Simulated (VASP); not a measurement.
# CsEuCl3 (P4mm) in VASP: single point with HSE06

Aim: the single point of CsEuCl3 with HSE06.

All numbers are computed with VASP 6.6.1; they aren't measurements. Logs are shortened: lines on timing, memory, paths and dates and some standing lists are left out, and cuts for length are marked.

## 1. The cell of the first run

It takes space group P4mm (No. 99, tetragonal). Conventional cell: a = 5.564 Å, b = 5.564 Å, c = 5.595 Å, α = 90.00°, β = 90.00°, γ = 90.00°. Cs (site symmetry 4mm) has 12 Cl at 3.94 to 3.95 Å and 8 Eu at 4.79 to 4.87 Å within 5.2 Å. Within 3.4 Å of Eu (site symmetry 4mm) lie 6 Cl at 2.58 to 3.01 Å. Cl (site symmetry 4mm) has 2 Eu at 2.58 to 3.01 Å within 3.4 Å. Cl (site symmetry 2mm) has 2 Eu at 2.78 Å and 8 Cl at 3.84 to 4.05 Å and 4 Cs at 3.95 Å within 4.1 Å.

## 2. Single point, HSE06, collinear spin, ferromagnetic start

Contents of POSCAR:

```
CsEuCl3
1.0
    5.5640190000      0.0000000000      0.0000000000
    0.0000000000      5.5640190000      0.0000000000
    0.0000000000      0.0000000000      5.5948860000
Cs Eu Cl
1 1 3
Direct
    0.0000000000      0.0000000000      0.0000000000
    0.5000000000      0.5000000000      0.5120000000
    0.5000000000      0.5000000000      0.9740000000
    0.0000000000      0.5000000000      0.5000000000
    0.5000000000      0.0000000000      0.5000000000
```

Contents of INCAR.step1:

```
SYSTEM = CsEuCl3
  ALGO = Normal
  EDIFF = 1E-5
  ENCUT = 520
  GGA = PE
  ISIF = 2
  ISMEAR = -1
  ISPIN = 2
  KPAR = 4
  LASPH = .True.
  LCHARG = .False.
  LMAXMIX = 6
  LORBIT = 11
  LREAL = .False.
  LWAVE = .True.
  MAGMOM = 0 6.8 0 0 0
  NBANDS = 36
  NELM = 150
  PREC = Accurate
  SIGMA = 0.1
```

Contents of INCAR.step2:

```
SYSTEM = CsEuCl3
  ALGO = Normal
  EDIFF = 1E-6
  ENCUT = 520
  GGA = PE
  HFSCREEN = 0.2079
  ISIF = 2
  ISMEAR = -1
  ISPIN = 2
  ISTART = 1
  KPAR = 4
  LASPH = .True.
  LCHARG = .False.
  LHFCALC = .True.
  LMAXMIX = 6
  LORBIT = 11
  LREAL = .False.
  LWAVE = .False.
  MAGMOM = 0 6.8 0 0 0
  NBANDS = 36
  NELM = 150
  PREC = Accurate
  PRECFOCK = Fast
  SIGMA = 0.1
```

Contents of KPOINTS:

```
k-points
0
Gamma
  3 3 3
  0 0 0
```

Potentials or basis: VASP PAW PBE potentials, release 64 (Cs_sv, Eu, Cl).

On the command line:

```
$ cat potpaw_PBE.64/Cs_sv/POTCAR potpaw_PBE.64/Eu/POTCAR potpaw_PBE.64/Cl/POTCAR > POTCAR
$ cp INCAR.step1 INCAR
$ mpirun -np 4 vasp_std > vasp.out
$ cp INCAR.step2 INCAR
$ mpirun -np 4 vasp_std > vasp.out
```

OUTCAR:

```text
SYSTEM = CsEuCl3
   EDIFF = 1E-6
   ENCUT = 520
   GGA = PE
   HFSCREEN = 0.2079
   ISIF = 2
   ISMEAR = -1
   ISPIN = 2
   ISTART = 1
   LASPH = .True.
   LHFCALC = .True.
   LORBIT = 11
   LREAL = .False.
   NELM = 150
   PREC = Accurate
   PRECFOCK = Fast

 ion  position               nearest neighbor table
   1  0.000  0.000  0.000-
   2  0.500  0.500  0.512-   3 2.58   4 2.78   5 2.78   5 2.78   4 2.78   3 3.01
   3  0.500  0.500  0.974-   2 2.58   2 3.01
   4  0.000  0.500  0.500-   2 2.78   2 2.78
   5  0.500  0.000  0.500-   2 2.78   2 2.78

  LATTYP: Found a simple tetragonal cell.
 ALAT       =     5.5640190000
 C/A-ratio  =     1.0055476087

  Lattice vectors:

 A1 = (   5.5640190000,   0.0000000000,   0.0000000000)
 A2 = (   0.0000000000,   5.5640190000,   0.0000000000)
 A3 = (   0.0000000000,   0.0000000000,   5.5948860000)

Analysis of symmetry for initial positions (statically):
=====================================================================
 Subroutine PRICEL returns:
 Original cell was already a primitive cell.

 Routine SETGRP: Setting up the symmetry group for a
 simple tetragonal supercell.

 Subroutine GETGRP returns: Found  8 space group operations
 (whereof  8 operations were pure point group operations)
 out of a pool of 16 trial point group operations.

The static configuration has the point symmetry C_4v.

Analysis of symmetry for dynamics (positions and initial velocities):
=====================================================================
 Subroutine PRICEL returns:
 Original cell was already a primitive cell.

 Routine SETGRP: Setting up the symmetry group for a
 simple tetragonal supercell.

 Subroutine GETGRP returns: Found  8 space group operations
 (whereof  8 operations were pure point group operations)
 out of a pool of 16 trial point group operations.

The dynamic configuration has the point symmetry C_4v.

Analysis of structural, dynamic, and magnetic symmetry:
=====================================================================
 Subroutine PRICEL returns:
 Original cell was already a primitive cell.

 Routine SETGRP: Setting up the symmetry group for a
 simple tetragonal supercell.

 Subroutine GETGRP returns: Found  8 space group operations
 (whereof  8 operations were pure point group operations)
 out of a pool of 16 trial point group operations.

The overall configuration has the point symmetry C_4v.

 Subroutine INISYM returns: Found  8 space group operations
 (whereof  8 operations are pure point group operations),
 and found     1 'primitive' translations

----------------------------------------------------------------------------------------

                                     Primitive cell

  volume of cell :     173.2082

  direct lattice vectors                    reciprocal lattice vectors
     5.564019000  0.000000000  0.000000000     0.179726202  0.000000000  0.000000000
     0.000000000  5.564019000  0.000000000     0.000000000  0.179726202  0.000000000
     0.000000000  0.000000000  5.594886000     0.000000000  0.000000000  0.178734652

  length of vectors
     5.564019000  5.564019000  5.594886000     0.179726202  0.179726202  0.178734652

  position of ions in fractional coordinates (direct lattice)
     0.000000000  0.000000000  0.000000000
     0.500000000  0.500000000  0.512000000
     0.500000000  0.500000000  0.974000000
     0.000000000  0.500000000  0.500000000
     0.500000000  0.000000000  0.500000000

  ion indices of the primitive-cell ions
   primitive index   ion index
                 1           1
                 2           2
                 3           3
                 4           4
                 5           5

----------------------------------------------------------------------------------------

 KPOINTS: k-points

Automatic generation of k-mesh.
 Grid dimensions read from file:
 generate k-points for:    3    3    3

 Generating k-lattice:

  Cartesian coordinates                     Fractional coordinates (reciprocal lattice)
     0.059908734  0.000000000  0.000000000     0.333333333  0.000000000  0.000000000
     0.000000000  0.059908734  0.000000000     0.000000000  0.333333333  0.000000000
     0.000000000  0.000000000  0.059578217     0.000000000  0.000000000  0.333333333

  Length of vectors
     0.059908734  0.059908734  0.059578217

  Shift w.r.t. Gamma in fractional coordinates (k-lattice)
     0.000000000  0.000000000  0.000000000

 Subroutine IBZKPT returns following result:
 ===========================================

 Found      6 irreducible k-points:

 Following reciprocal coordinates:
            Coordinates               Weight
  0.000000  0.000000  0.000000      1.000000
  0.333333  0.000000  0.000000      4.000000
  0.333333  0.333333  0.000000      4.000000
  0.000000  0.000000  0.333333      2.000000
  0.333333  0.000000  0.333333      8.000000
  0.333333  0.333333  0.333333      8.000000
   k-points           NKPTS =      6   k-points in BZ     NKDIM =     27   number of bands    NBANDS=     36
   number of dos      NEDOS =    301   number of ions     NIONS =      5
   total plane-waves  NPLWV =  74088
   dimension x,y,z NGX =    42 NGY =   42 NGZ =   42
   dimension x,y,z NGXF=    84 NGYF=   84 NGZF=   84
   ions per type =               1   1   3
   NGX,Y,Z   is equivalent  to a cutoff of  12.55, 12.55, 12.48 a.u.
   NGXF,Y,Z  is equivalent  to a cutoff of  25.10, 25.10, 24.96 a.u.
 SYSTEM =  CsEuCl3
   PREC   = accura    normal or accurate (medium, high low for compatibility)
   ISTART =      1    job   : 0-new  1-cont  2-samecut
   ICHARG =      0    charge: 1-file 2-atom 10-const
   ISPIN  =      2    spin polarized calculation?
   LNONCOLLINEAR =      F non collinear calculations
   LSORBIT =      F    spin-orbit coupling
   LASPH  =      T    aspherical Exc in radial PAW
   ENCUT  =  520.0 eV  38.22 Ry    6.18 a.u.  10.35 10.35 10.40*2*pi/ulx,y,z
   NELM   =    150;   NELMIN=  2; NELMDL=  0     # of ELM steps
   EDIFF  = 0.1E-05   stopping-criterion for ELM
   LREAL  =      F    real-space projection
   EDIFFG = 0.1E-04   stopping-criterion for IOM
   NSW    =      0    number of steps for IOM
   IBRION =     -1    ionic relax: 0-MD 1-quasi-New 2-CG
   NFREE  =      0    steps in history (QN), initial steepest desc. (CG)
   ISIF   =      2    stress and relaxation
   ISYM   =      3    0-nonsym 1-usesym 2-fastsym
   POTIM  = 0.5000    time-step for ionic-motion
   TEBEG  =    0.0;   TEEND  =   0.0 temperature during run
   PSTRESS=    0.0 pullay stress
   NELECT =      47.0000    total number of electrons
   NUPDOWN=      -1.0000    fix difference up-down
   EMIN   =  10.00;   EMAX   =-10.00  energy-range for DOS
   EFERMI =   0.00;   METHOD = LEGACY
   ISMEAR =    -1;   SIGMA  =   0.10  broadening in eV -4-tet -1-fermi 0-gaus
   EFERMI_NEDOS =   21; number of points for ismear=-14 and -15
   IALGO  =     38    algorithm
   IMIX   =      1    mixing-type and parameters
     AMIX     =   0.40;   BMIX     =  1.00
     AMIX_MAG =   1.60;   BMIX_MAG =  1.00
  volume/ion in A,a.u.               =      34.64       233.77
  Fermi-wavevector in a.u.,A,eV,Ry     =   1.059867  2.002858 15.283665  1.123318
  Thomas-Fermi vector in A             =   2.195228
   LORBIT       =     11    0 simple, 1 ext, 2 COOP (PROOUT), +10 PAW based schemes
   GGA     = PE    functional components
   LHFCALC =     T    Hartree Fock is set to
   PRECFOCK=fast      Normal, Fast or Accurate (Low or Medium for compatibility)
   ENCUT4O =  -1.0   cutoff for four orbital integrals eV
   NKREDX  =     1    reduce k-point grid by
   NKREDY  =     1    reduce k-point grid by
   NKREDZ  =     1    reduce k-point grid by
   AEXX    =    0.2500 exact exchange contribution
   HFSCREEN=    0.2079 screening length (either q_TF or 0.3 A-1)
   HFSCREENC=   0.2079 screening length for correlation (either q_TF or 0.3 A-1)
   ENCUTFOCK=  -1.0 apply spherical cutoff to Coloumb kernel
   IVDW    =     0    specifies the selected vdW correction
   LEPSILON=     F    determine dielectric tensor
   LRPA    =     F    only Hartree local field effects (RPA)
 spin polarized calculation
  energy-cutoff  :      520.00
  volume of cell :      173.21
 maximum number of plane-waves:      4705
 NGX is ok and might be reduce to    42
  NGX = 24; NGY = 24; NGZ = 24

 number of electron      46.9999984 magnetization       6.9999346

 Free energy of the ion-electron system (eV)
  ---------------------------------------------------
  ext. energy  EPLUGINS =         0.00000000
  ---------------------------------------------------
  free energy    TOTEN  =       -42.78989902 eV

  energy without entropy =      -42.78989729  energy(sigma->0) =      -42.78989815

 E-fermi :   3.2314     XC(G=0):  -6.5782

 val. band max:        1.7501332293   @ k =   0.0000   0.0000   0.0000
 cond. band min:       4.3905331366   @ k =   0.0000   0.0000   0.0000
 fundamental gap:      2.6403999074
 Fermi energy:         3.2314186628

 spin component 1

 k-point     1 :       0.0000    0.0000    0.0000
  band No.  band energies     occupation
      1     -40.7004      1.00000
      2     -22.4262      1.00000
      3     -18.7643      1.00000
      4     -18.6210      1.00000
      5     -18.6210      1.00000
      6     -15.8507      1.00000
[... 27 lines left out ...]
     34       7.0602      0.00000
     35       7.1134      0.00000

 k-point     2 :       0.3333    0.0000    0.0000
  band No.  band energies     occupation
      1     -40.7002      1.00000
      2     -22.4242      1.00000
      3     -18.8163      1.00000
      4     -18.7627      1.00000
      5     -18.6193      1.00000
      6     -15.7793      1.00000
[... 27 lines left out ...]
     34       7.0614      0.00000
     35       7.4271      0.00000
[... 112 lines left out ...]
     34       7.3509      0.00000
     35       7.7323      0.00000

 k-point     6 :       0.3333    0.3333    0.3333
  band No.  band energies     occupation
      1     -40.6996      1.00000
      2     -22.4206      1.00000
      3     -18.9292      1.00000
      4     -18.8142      1.00000
      5     -18.8128      1.00000
      6     -15.3487      1.00000
[... 27 lines left out ...]
     34       7.8242      0.00000
     35       7.8261      0.00000
 Fermi energy:         3.2314186628

 spin component 2

 k-point     1 :       0.0000    0.0000    0.0000
  band No.  band energies     occupation
      1     -37.3339      1.00000
      2     -22.4255      1.00000
      3     -16.6535      1.00000
      4     -16.2064      1.00000
      5     -16.2064      1.00000
      6     -15.8172      1.00000
[... 27 lines left out ...]
     34      11.1664      0.00000
     35      11.1936      0.00000

 k-point     2 :       0.3333    0.0000    0.0000
  band No.  band energies     occupation
      1     -37.3333      1.00000
      2     -22.4234      1.00000
      3     -16.9348      1.00000
      4     -16.6522      1.00000
      5     -16.2035      1.00000
      6     -15.7402      1.00000
[... 27 lines left out ...]
     34      10.6091      0.00000
     35      10.6885      0.00000
[... 112 lines left out ...]
     34      10.2272      0.00000
     35      10.3879      0.00000

 k-point     6 :       0.3333    0.3333    0.3333
  band No.  band energies     occupation
      1     -37.3323      1.00000
      2     -22.4199      1.00000
      3     -17.1036      1.00000
      4     -16.9360      1.00000
      5     -16.9252      1.00000
      6     -14.7557      1.00000
[... 27 lines left out ...]
     34      10.4953      0.00000
     35      10.7246      0.00000
 [bands above 35 left out]

------------------------ aborting loop because EDIFF is reached ----------------------------------------

  FORCE on cell =-STRESS in cart. coord.  units (eV):
  Direction    XX          YY          ZZ          XY          YZ          ZX
  --------------------------------------------------------------------------------------
  -------------------------------------------------------------------------------------
  Total        1.6117353      1.6117353      2.7845150      0.0000000      0.0000000      0.0000000
  in kB       14.9085648     14.9085648     25.7567873      0.0000000      0.0000000      0.0000000
  external PRESSURE =      18.5246390 kB  Pullay stress =       0.0000000 kB

 VOLUME and BASIS-vectors are now :
 -----------------------------------------------------------------------------
  energy-cutoff  :      520.00
  volume of cell :      173.21
      direct lattice vectors                 reciprocal lattice vectors
     5.564019000  0.000000000  0.000000000     0.179726202  0.000000000  0.000000000
     0.000000000  5.564019000  0.000000000     0.000000000  0.179726202  0.000000000
     0.000000000  0.000000000  5.594886000     0.000000000  0.000000000  0.178734652

 POSITION                                       TOTAL-FORCE (eV/Angst)
 -----------------------------------------------------------------------------------
      0.00000      0.00000      0.00000         0.000000      0.000000     -0.002346
      2.78201      2.78201      2.86458         0.000000      0.000000     -1.251493
      2.78201      2.78201      5.44942         0.000000      0.000000      1.434530
      0.00000      2.78201      2.79744         0.000000      0.000000     -0.090346
      2.78201      0.00000      2.79744        -0.000000      0.000000     -0.090346
 -----------------------------------------------------------------------------------
    total drift:                               -0.000013     -0.000011      0.000106

  FREE ENERGIE OF THE ION-ELECTRON SYSTEM (eV)
  ---------------------------------------------------
  free  energy   TOTEN  =       -42.7898990223 eV

  energy  without entropy=      -42.7898972871  energy(sigma->0) =      -42.78989815

 total charge

# of ion       s       p       d       f       tot
--------------------------------------------------
    1        2.136   4.744   0.010   0.000   6.890
    2        2.033   5.839   0.232   6.857  14.961
    3        1.586   3.606   0.000   0.000   5.192
    4        1.585   3.600   0.000   0.000   5.185
    5        1.585   3.600   0.000   0.000   5.185
--------------------------------------------------
tot          8.925  21.389   0.242   6.857  37.413

 magnetization (x)

# of ion       s       p       d       f       tot
--------------------------------------------------
    1        0.000   0.000   0.000   0.000   0.001
    2       -0.014  -0.110   0.028   6.819   6.723
    3       -0.001  -0.013   0.000   0.000  -0.015
    4       -0.001  -0.013   0.000   0.000  -0.014
    5       -0.001  -0.013   0.000   0.000  -0.014
--------------------------------------------------
tot         -0.018  -0.148   0.028   6.819   6.680
```

Wall time 25 min (4 MPI ranks of AMD EPYC 7R43 (Zen 3), shared host); peak memory 0.45 GiB.

What came out:

```
Free energy                                           : -42.7899 eV
Pressure                                              : 1.9 GPa
Largest force                                         : 1.435 eV/Å
Band gap on the k mesh                                : 2.64 eV
Net moment                                            : 7.00 μB per cell
Site moments                                          : Cs +0.00; Eu +6.72; Cl -0.01 μB
Valence electrons inside the program's atomic spheres : Cs 6.89; Eu 14.96; Cl 5.19, 5.18 (each value once)
```

Forces in eV/Å, atoms in the order of the input:
```
Cs   0.000  0.000 -0.002
Eu   0.000  0.000 -1.251
Cl   0.000  0.000  1.435
Cl   0.000  0.000 -0.090
Cl   0.000  0.000 -0.090
```

Caveat: the PAW data sets were made with another functional, which shifts forces and pressure a little; spin-orbit coupling is left out, which moves the levels of the heavy elements; a cell with one magnetic atom can't hold antiferromagnetic order, which such compounds often take. The state reached can hang on the start; a lower one may exist.
